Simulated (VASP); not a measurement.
A run of VASP 6.6.1 is set up as follows.

INCAR

```
SYSTEM = CaSiAu
  PREC = Accurate
  ENCUT = 520
  EDIFF = 1E-6
  ISMEAR = -1
  SIGMA = 0.02
  LREAL = .FALSE.
  LASPH = .TRUE.
  NELM = 60
  ALGO = Normal
  ISIF = 2
  LWAVE = .FALSE.
  LCHARG = .FALSE.
  GGA = PE
  LORBIT = 11
```

The input KPOINTS:

```
regular mesh
0
G
  7 6 1
  0 0 0
```

POSCAR

```
CaSiAu
1.0
    3.9424951600      0.0000000000      0.0000000000
    0.0000000000      4.3275936236      0.0000000000
    0.0000000000      0.0000000000     24.9941493866
Si Ca Au
3 3 3
Cartesian
    1.8716798647      2.1702232883      7.5303123096
    2.0543198955      0.0363734244     11.2911069854
    2.0035247879      2.2444674845     15.0250329506
    0.1164889045     -0.1245741100      8.7441281805
   -0.0031145712      2.0789413560     12.2947220599
   -0.0216285284     -0.1000885853     16.2988347799
    1.9747958256      2.1824271023      9.9273512124
    1.8648514631      4.3049992573     13.6652512473
    1.9224276624      2.1781600950     17.4773089235
```

Potentials or basis: VASP PAW PBE potentials, release 54 (Si, Ca_sv, Au).

Command:

```bash
$ cat potpaw_PBE.54/Si/POTCAR potpaw_PBE.54/Ca_sv/POTCAR potpaw_PBE.54/Au/POTCAR > POTCAR
$ mpirun -np 1 vasp_std > vasp.out
```

Task: Estimate the band gap on the k mesh.

Result: None (metal or under the smearing width).

Task: What does it give for the largest force?

Result: 1.170 eV/Å.

Forces on the atoms (eV/Å):
```
Si   0.311 -0.284 -0.402
Si  -0.156 -0.391 -0.648
Si  -0.127 -0.686 -0.496
Ca  -0.572  0.575 -0.356
Ca   0.127  0.408  0.511
Ca  -0.046  0.428 -0.128
Au   0.161 -0.204  0.457
Au   0.311  0.327  1.079
Au  -0.009 -0.174 -0.016
```

The run has no spin-orbit coupling, so splittings on Au are missing.

The VASP run behind this (9 atoms in its input) needed 8.8 min (wall time) on one MPI rank of Intel Xeon 6975P-C (Granite Rapids). The host was shared with other jobs, which can slow a run.
